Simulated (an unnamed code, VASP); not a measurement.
# Cross-check of K4Ca4HF12 between VASP and the unnamed code, part 2 of 3

Wanted: the spread between two codes on one cell, functional and k mesh.  The structure shown is the end of the unnamed-code relaxation below.

VASP 6.6.1 and the unnamed code.

So far: The structure; the unnamed code: relaxation, PBE.

## (3) VASP: electric field gradients, PBE

Level of this step: PBE, spin-polarised from a ferromagnetic start; plane waves and PAW (Ca_sv, K_sv, F, H) (VASP).

The same cell, functional, mesh and smearing now go to VASP, with its own data sets and cutoff.

Lines of VASP's logs that name or quote its potential files are left out.

Input file INCAR:

```
SYSTEM = K4Ca4HF12
PREC = Accurate
ENCUT = 520
EDIFF = 1E-06
NELM = 100
ISMEAR = -1
SIGMA = 0.02
LREAL = Auto
ALGO = Fast
GGA = PE
NBANDS = 112
ISPIN = 2
MAGMOM = -0 -0 -0 -0 0 0 0 0.01 0.02 0 0.02 0 0 0 0 0 0.02 0.02 0 0 0.76
LORBIT = 11
LWAVE = .FALSE.
LCHARG = .FALSE.
NCORE = 4
ISIF = 2
LEFG = .TRUE.
LASPH = .TRUE.
```

Input file POSCAR:

```
K4Ca4HF12
1.0
   -4.4817260000      4.4817260000     -4.4817260000
   -4.4817260000     -4.4817260000     -4.4817260000
   -4.4817260000     -4.4817260000      4.4817260000
Ca K F H
4 4 12 1
Direct
    0.0000080282      0.4958225847      0.4984465783
    0.5057925678      0.4959168035      0.0048385975
    0.4937437045      0.0021185770      0.4986432778
    0.0000069520      0.0015236328      0.0048486916
    0.9999355651      0.9877899876      0.5130932102
    0.4985521961      0.9954587210      0.0075365305
    0.5043153441      0.4938469511      0.5116478757
    0.9996414426      0.5707200328      0.9295439205
    0.7338603811      0.4626974967      0.3037514181
    0.2449431331      0.5429264059      0.7123379722
    0.2659505786      0.9313179174      0.3030617160
    0.7548505372      0.0334469524      0.7119458731
    0.9985818381      0.2889700822      0.7917382955
    0.4195034990      0.2868958627      0.2105848982
    0.5800561290      0.7065824263      0.7908218765
    0.9986129156      0.7086892627      0.2114866655
    0.2656893929      0.1961748218      0.5700917074
    0.7337345238      0.1978201360      0.0365208377
    0.7546197479      0.7878692188      0.4672989992
    0.2445976616      0.7886645580      0.9565120073
    0.0007738618      0.2844975685      0.2183090514
```

Input file KPOINTS:

```
Automatic mesh
0
Gamma
2 2 2
0 0 0
```

The projector-augmented-wave data sets are Ca_sv, K_sv, F and H (PBE family, release 64).

On the command line:

```sh
> mpirun -np 4 vasp_std
```

Log:

```text
[banner, memory and clock lines left out]
running    4 mpi-ranks, on    1 nodes
 distrk:  each k-point on    4 cores,    1 groups
 distr:  one band on    4 cores,    1 groups

 POSCAR found type information on POSCAR CaK F H
 POSCAR found :  4 types and      21 ions
 LDA part: xc-table for (Slater+PW92), standard interpolation
 POSCAR, INCAR and KPOINTS ok, starting setup
 FFT: planning ... GRIDC
 FFT: planning ... GRID_SOFT
 FFT: planning ... GRID
 WAVECAR not read
 entering main loop
       N       E                     dE             d eps       ncg     rms          rms(c)
DAV:   1     0.164282111131E+04    0.16428E+04   -0.82491E+04  3584   0.140E+03
DAV:   2     0.315223045283E+02   -0.16113E+04   -0.15556E+04  4104   0.422E+02
DAV:   3    -0.108217796299E+03   -0.13974E+03   -0.13890E+03  4648   0.124E+02
DAV:   4    -0.114060058789E+03   -0.58423E+01   -0.58228E+01  5872   0.219E+01
DAV:   5    -0.114407828585E+03   -0.34777E+00   -0.34765E+00  5120   0.403E+00    0.203E+01
RMM:   6    -0.103312436135E+03    0.11095E+02   -0.40488E+01  4086   0.158E+01    0.782E+00
RMM:   7    -0.103592079002E+03   -0.27964E+00   -0.41987E+00  4783   0.457E+00    0.533E+00
RMM:   8    -0.102970891208E+03    0.62119E+00   -0.14028E+00  4712   0.398E+00    0.160E+00
RMM:   9    -0.103535879957E+03   -0.56499E+00   -0.48641E-01  5492   0.160E+00    0.760E-01
RMM:  10    -0.103460729660E+03    0.75150E-01   -0.18677E-01  6022   0.931E-01    0.449E-01
WARNING in EDDRMM: call to ZHEGV failed, returncode =   8  4     46
RMM:  11    -0.103619838835E+03   -0.15911E+00   -0.37222E-01  6161   0.790E-01    0.202E-01
RMM:  12    -0.103631693034E+03   -0.11854E-01   -0.45820E-02  6853   0.375E-01    0.170E-01
RMM:  13    -0.103634174124E+03   -0.24811E-02   -0.12943E-02  7071   0.204E-01    0.183E-01
RMM:  14    -0.103623847078E+03    0.10327E-01   -0.29228E-02  6459   0.287E-01    0.323E-01
RMM:  15    -0.103638102884E+03   -0.14256E-01   -0.37376E-02  6191   0.283E-01    0.200E-01
RMM:  16    -0.103642822495E+03   -0.47196E-02   -0.38618E-02  5870   0.349E-01    0.165E-01
RMM:  17    -0.103643118188E+03   -0.29569E-03   -0.30565E-03  6430   0.126E-01    0.866E-02
RMM:  18    -0.103643247245E+03   -0.12906E-03   -0.20176E-03  6698   0.902E-02    0.539E-02
WARNING in EDDRMM: call to ZHEGV failed, returncode =   8  4     54
RMM:  19    -0.103643414046E+03   -0.16680E-03   -0.13953E-03  6816   0.694E-02    0.330E-02
WARNING in EDDRMM: call to ZHEGV failed, returncode =   6  3     33
RMM:  20    -0.103643498391E+03   -0.84345E-04   -0.10286E-03  6696   0.582E-02    0.139E-02
WARNING in EDDRMM: call to ZHEGV failed, returncode =   6  3     79
WARNING in EDDRMM: call to ZHEGV failed, returncode =   8  4     36
RMM:  21    -0.103643568070E+03   -0.69678E-04   -0.74229E-04  6644   0.460E-02    0.575E-03
WARNING in EDDRMM: call to ZHEGV failed, returncode =   6  3     57
WARNING in EDDRMM: call to ZHEGV failed, returncode =   8  4     36
WARNING in EDDRMM: call to ZHEGV failed, returncode =   8  4     52
WARNING in EDDRMM: call to ZHEGV failed, returncode =   8  4     43
RMM:  22    -0.103643622702E+03   -0.54632E-04   -0.59095E-04  6452   0.382E-02    0.692E-03
WARNING in EDDRMM: call to ZHEGV failed, returncode =   6  3     75
WARNING in EDDRMM: call to ZHEGV failed, returncode =   6  3     67
RMM:  23    -0.103643666675E+03   -0.43973E-04   -0.47138E-04  6214   0.329E-02    0.503E-03
WARNING in EDDRMM: call to ZHEGV failed, returncode =   8  4     39
RMM:  24    -0.103643702860E+03   -0.36185E-04   -0.39120E-04  5968   0.288E-02    0.439E-03
WARNING in EDDRMM: call to ZHEGV failed, returncode =   6  3     43
WARNING in EDDRMM: call to ZHEGV failed, returncode =   6  3     59
WARNING in EDDRMM: call to ZHEGV failed, returncode =   6  3     61
WARNING in EDDRMM: call to ZHEGV failed, returncode =   6  3     59
RMM:  25    -0.103643732238E+03   -0.29378E-04   -0.31893E-04  5462   0.253E-02    0.269E-03
WARNING in EDDRMM: call to ZHEGV failed, returncode =   8  4     36
RMM:  26    -0.103643757210E+03   -0.24972E-04   -0.27142E-04  5068   0.223E-02    0.268E-03
WARNING in EDDRMM: call to ZHEGV failed, returncode =   6  3     39
RMM:  27    -0.103643777150E+03   -0.19940E-04   -0.22219E-04  4751   0.197E-02    0.174E-03
WARNING in EDDRMM: call to ZHEGV failed, returncode =   6  3     77
RMM:  28    -0.103643794358E+03   -0.17208E-04   -0.19343E-04  4607   0.177E-02    0.273E-03
WARNING in EDDRMM: call to ZHEGV failed, returncode =   6  3     39
WARNING in EDDRMM: call to ZHEGV failed, returncode =   6  3     81
WARNING in EDDRMM: call to ZHEGV failed, returncode =   8  4     91
WARNING in EDDRMM: call to ZHEGV failed, returncode =   6  3     55
RMM:  29    -0.103643808261E+03   -0.13903E-04   -0.15996E-04  4466   0.160E-02    0.348E-03
RMM:  30    -0.103643820769E+03   -0.12509E-04   -0.14154E-04  4279   0.144E-02    0.381E-03
WARNING in EDDRMM: call to ZHEGV failed, returncode =   8  4    101
[...]
0.0000000    -0.0088596     2.0718802     6.0477657    -0.0135308    -6.9126168
     0.0000310    -0.0088596     2.0718794     6.0477632    -0.0135308    -6.9126138
     0.0000427    -0.0088596     2.0718788     6.0477615    -0.0135308    -6.9126118
     0.0000588    -0.0088596     2.0718779     6.0477587    -0.0135308    -6.9126085
[...]
0.0000000    -2.4729819    -0.0301358   -10.9843460    -0.0204660     0.0916176
     0.0000310    -2.4729810    -0.0301357   -10.9843414    -0.0204660     0.0916176
     0.0000427    -2.4729804    -0.0301357   -10.9843383    -0.0204661     0.0916176
     0.0000588    -2.4729794    -0.0301357   -10.9843331    -0.0204661     0.0916175
     0.0000810    -2.4729777    -0.0301356   -10.9843245    -0.0204661     0.0916175

ion  15
     0.0000000    -0.7580153    -0.0306038    -2.0501657     0.0170670    -0.0212801
     0.0000310    -0.7580153    -0.0306038    -2.0501657     0.0170670    -0.0212800
     0.0000427    -0.7580153    -0.0306038    -2.0501657     0.0170670    -0.0212800
     0.0000588    -0.7580152    -0.0306038    -2.0501656     0.0170670    -0.0212800
     0.0000810    -0.7580152    -0.0306038    -2.0501656     0.0170670    -0.0212800

     0.0000000    -2.6233358     0.0081979   -11.0527599    -0.0601945    -0.0845243
     0.0000310    -2.6233349     0.0081979   -11.0527552    -0.0601945    -0.0845243
     0.0000427    -2.6233342     0.0081979   -11.0527522    -0.0601945    -0.0845243
     0.0000588    -2.6233331     0.0081979   -11.0527470    -0.0601944    -0.0845243
     0.0000810    -2.6233313     0.0081978   -11.0527382    -0.0601943    -0.0845242

ion  16
     0.0000000     0.7077591    -0.0348707    -2.0123988    -0.0381828     0.0056703
     0.0000310     0.7077591    -0.0348707    -2.0123988    -0.0381828     0.0056703
     0.0000427     0.7077591    -0.0348707    -2.0123988    -0.0381828     0.0056703
     0.0000588     0.7077591    -0.0348707    -2.0123988    -0.0381828     0.0056703
     0.0000810     0.7077591    -0.0348707    -2.0123987    -0.0381828     0.0056703

     0.0000000     2.3977554    -0.0101865   -10.9413538    -0.0221949     0.0223273
     0.0000310     2.3977545    -0.0101865   -10.9413492    -0.0221949     0.0223273
     0.0000427     2.3977540    -0.0101865   -10.9413461    -0.0221949     0.0223273
     0.0000588     2.3977530    -0.0101865   -10.9413410    -0.0221949     0.0223273
     0.0000810     2.3977514    -0.0101865   -10.9413323    -0.0221949     0.0223273

ion  17
     0.0000000     0.0066671    -0.0065750     1.3629235    -0.1734570    -0.0793991
     0.0000310     0.0066671    -0.0065750     1.3629235    -0.1734570    -0.0793991
     0.0000427     0.0066671    -0.0065750     1.3629235    -0.1734570    -0.0793991
     0.0000588     0.0066671    -0.0065750     1.3629234    -0.1734570    -0.0793991
     0.0000810     0.0066671    -0.0065750     1.3629234    -0.1734570    -0.0793991

     0.0000000     0.0226075    -0.0212313     6.7657729    -0.6403040     2.7176953
     0.0000310     0.0226075    -0.0212313     6.7657701    -0.6403037     2.7176939
     0.0000427     0.0226075    -0.0212313     6.7657682    -0.6403036     2.7176929
     0.0000588     0.0226075    -0.0212313     6.7657651    -0.6403033     2.7176913
     0.0000810     0.0226075    -0.0212313     6.7657599    -0.6403028     2.7176886

ion  18
     0.0000000    -0.0048875    -0.0047867     1.3617455     0.3096649    -0.0350410
     0.0000310    -0.0048875    -0.0047867     1.3617455     0.3096649    -0.0350410
     0.0000427    -0.0048875    -0.0047867     1.3617455     0.3096649    -0.0350410
     0.0000588    -0.0048875    -0.0047867     1.3617455     0.3096649    -0.0350411
     0.0000810    -0.0048875    -0.0047867     1.3617454     0.3096649    -0.0350411

     0.0000000    -0.0153998    -0.0145432     6.7707201     1.1619566     2.8824281
     0.0000310    -0.0153997    -0.0145432     6.7707173     1.1619562     2.8824266
     0.0000427    -0.0153997    -0.0145432     6.7707154     1.1619559     2.8824256
     0.0000588    -0.0153997    -0.0145431     6.7707123     1.1619554     2.8824239
     0.0000810    -0.0153997    -0.0145431     6.7707071     1.1619546     2.8824211

ion  19
     0.0000000    -0.0024678    -0.0015036     1.1571619     0.4760851     1.1368762
     0.0000310    -0.0024678    -0.0015036     1.1571619     0.4760850     1.1368762
     0.0000427    -0.0024678    -0.0015036     1.1571619     0.4760850     1.1368762
     0.0000588    -0.0024678    -0.0015036     1.1571618     0.4760850     1.1368762
     0.0000810    -0.0024678    -0.0015036     1.1571618     0.4760850     1.1368761

     0.0000000    -0.0097568    -0.0085687     6.0911047     1.9856153     6.9269898
     0.0000310    -0.0097568    -0.0085687     6.0911022     1.9856145     6.9269868
     0.0000427    -0.0097568    -0.0085687     6.0911005     1.9856140     6.9269848
     0.0000588    -0.0097568    -0.0085687     6.0910976     1.9856131     6.9269815
     0.0000810    -0.0097567    -0.0085687     6.0910929     1.9856117     6.9269759

ion  20
     0.0000000    -0.0000087    -0.0008219     1.1184529    -0.5639639     1.1380333
     0.0000310    -0.0000087    -0.0008219     1.1184529    -0.5639639     1.1380333
     0.0000427    -0.0000087    -0.0008219     1.1184529    -0.5639639     1.1380333
     0.0000588    -0.0000087    -0.0008219     1.1184528    -0.5639639     1.1380333
     0.0000810    -0.0000087    -0.0008219     1.1184528    -0.5639638     1.1380332

     0.0000000    -0.0001863    -0.0056734     5.9451339    -2.3189649     6.9384074
     0.0000310    -0.0001863    -0.0056734     5.9451314    -2.3189640     6.9384044
     0.0000427    -0.0001863    -0.0056734     5.9451298    -2.3189634     6.9384024
     0.0000588    -0.0001863    -0.0056734     5.9451270    -2.3189624     6.9383991
     0.0000810    -0.0001863    -0.0056734     5.9451223    -2.3189607     6.9383934

ion  21
     0.0000000    -0.0000222    -0.0008491    -0.0258417    -0.0019957     0.0001263
     0.0000116    -0.0000222    -0.0008491    -0.0258417    -0.0019957     0.0001263
     0.0000158    -0.0000222    -0.0008491    -0.0258417    -0.0019957     0.0001263
     0.0000215    -0.0000222    -0.0008491    -0.0258417    -0.0019957     0.0001263
     0.0000293    -0.0000222    -0.0008491    -0.0258417    -0.0019957     0.0001263

     0.0000000    -0.0000232    -0.0008882    -0.0270321    -0.0020876     0.0001321
     0.0000116    -0.0000232    -0.0008882    -0.0270321    -0.0020876     0.0001321
     0.0000158    -0.0000232    -0.0008882    -0.0270321    -0.0020876     0.0001321
     0.0000215    -0.0000232    -0.0008882    -0.0270321    -0.0020876     0.0001321
     0.0000293    -0.0000232    -0.0008882    -0.0270321    -0.0020876     0.0001321

   1 F= -.10364392E+03 E0= -.10364392E+03  d E =-.259424E-11  mag=     1.0000
```

[end of part 2 of 3]

[Lines on the potential files, build, host, timing and source positions are cut from VASP's logs without a mark.]

[Logs are printed without paths, hosts, clocks, repeated set-up lines and the standing remarks that a program may print on its own settings, such as how far it seeks lower states.]

[Hosts, paths, dates, database ids (printed as entryN), source tags and the programs' standing remarks are cut or masked in the printed files.]
